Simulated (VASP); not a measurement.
# AlNi: relaxation of the cell

AlNi, Pm-3m (no. 221), 2 atoms in the cell. LDA; PAW potentials Ni, Al (LDA set).

## Input

INCAR.step1:
```
PREC = Accurate
ENCUT = 490
EDIFF = 1E-8
ISMEAR = 1
SIGMA = 0.2
LREAL = False
LASPH = True
ALGO = Normal
NELM = 120
LWAVE = False
LCHARG = False
GGA = CA
ISPIN = 2
MAGMOM = 1 0
LORBIT = 11
LMAXMIX = 4
IBRION = 2
ISIF = 3
NSW = 60
EDIFFG = -0.005
KPAR = 2
```

INCAR.step2, as INCAR.step1 but for:
```
- IBRION = 2
- EDIFFG = -0.005
+ IBRION = 1
+ EDIFFG = -0.001
```

KPOINTS:
```
k-points
0
Gamma
  14 14 14
```

POSCAR.step1:
```
AlNi
1.0
    2.8810000000      0.0000000000      0.0000000000
    0.0000000000      2.8810000000      0.0000000000
    0.0000000000      0.0000000000      2.8810000000
Ni Al
1 1
Direct
    0.5000000000      0.5000000000      0.5000000000
    0.0000000000      0.0000000000      0.0000000000
```

Commands (each step's output is kept before the next begins):
```
cat potpaw_LDA.64/Ni/POTCAR potpaw_LDA.64/Al/POTCAR > POTCAR
cp INCAR.step1 INCAR
cp POSCAR.step1 POSCAR
mpirun -np 2 vasp_std > vasp.out
cp CONTCAR POSCAR
cp INCAR.step2 INCAR
mpirun -np 2 vasp_std > vasp.out
```

## Result

- Volume (A^3): 22.768
- Pressure left (GPa): 0.00
- Ionic steps: 6
- SCF steps in all: 67

Ionic steps (each pass sets up its plane waves anew for its first cell):

| Pass | Step | Energy (eV) | Volume (A^3/atom) | Pressure (GPa) | SCF steps |
|---|---|---|---|---|---|
| 1 | 1 | -12.16456 | 11.9564 | -8.18 | 17 |
| 1 | 2 | -12.17255 | 10.9305 | 8.17 | 10 |
| 1 | 3 | -12.19504 | 11.3881 | -0.07 | 10 |
| 2 | 4 | -12.19496 | 11.3881 | -0.08 | 17 |
| 2 | 5 | -12.19496 | 11.3793 | 0.08 | 7 |
| 2 | 6 | -12.19496 | 11.3838 | 0.00 | 6 |

The volume after each pass is 11.3881, 11.3838 A^3/atom.

VASP 6.6.1 took 107 s on 2 cores (Intel Xeon Platinum 8259CL @ 2.50GHz (Skylake/Cascade Lake)), a shared host.
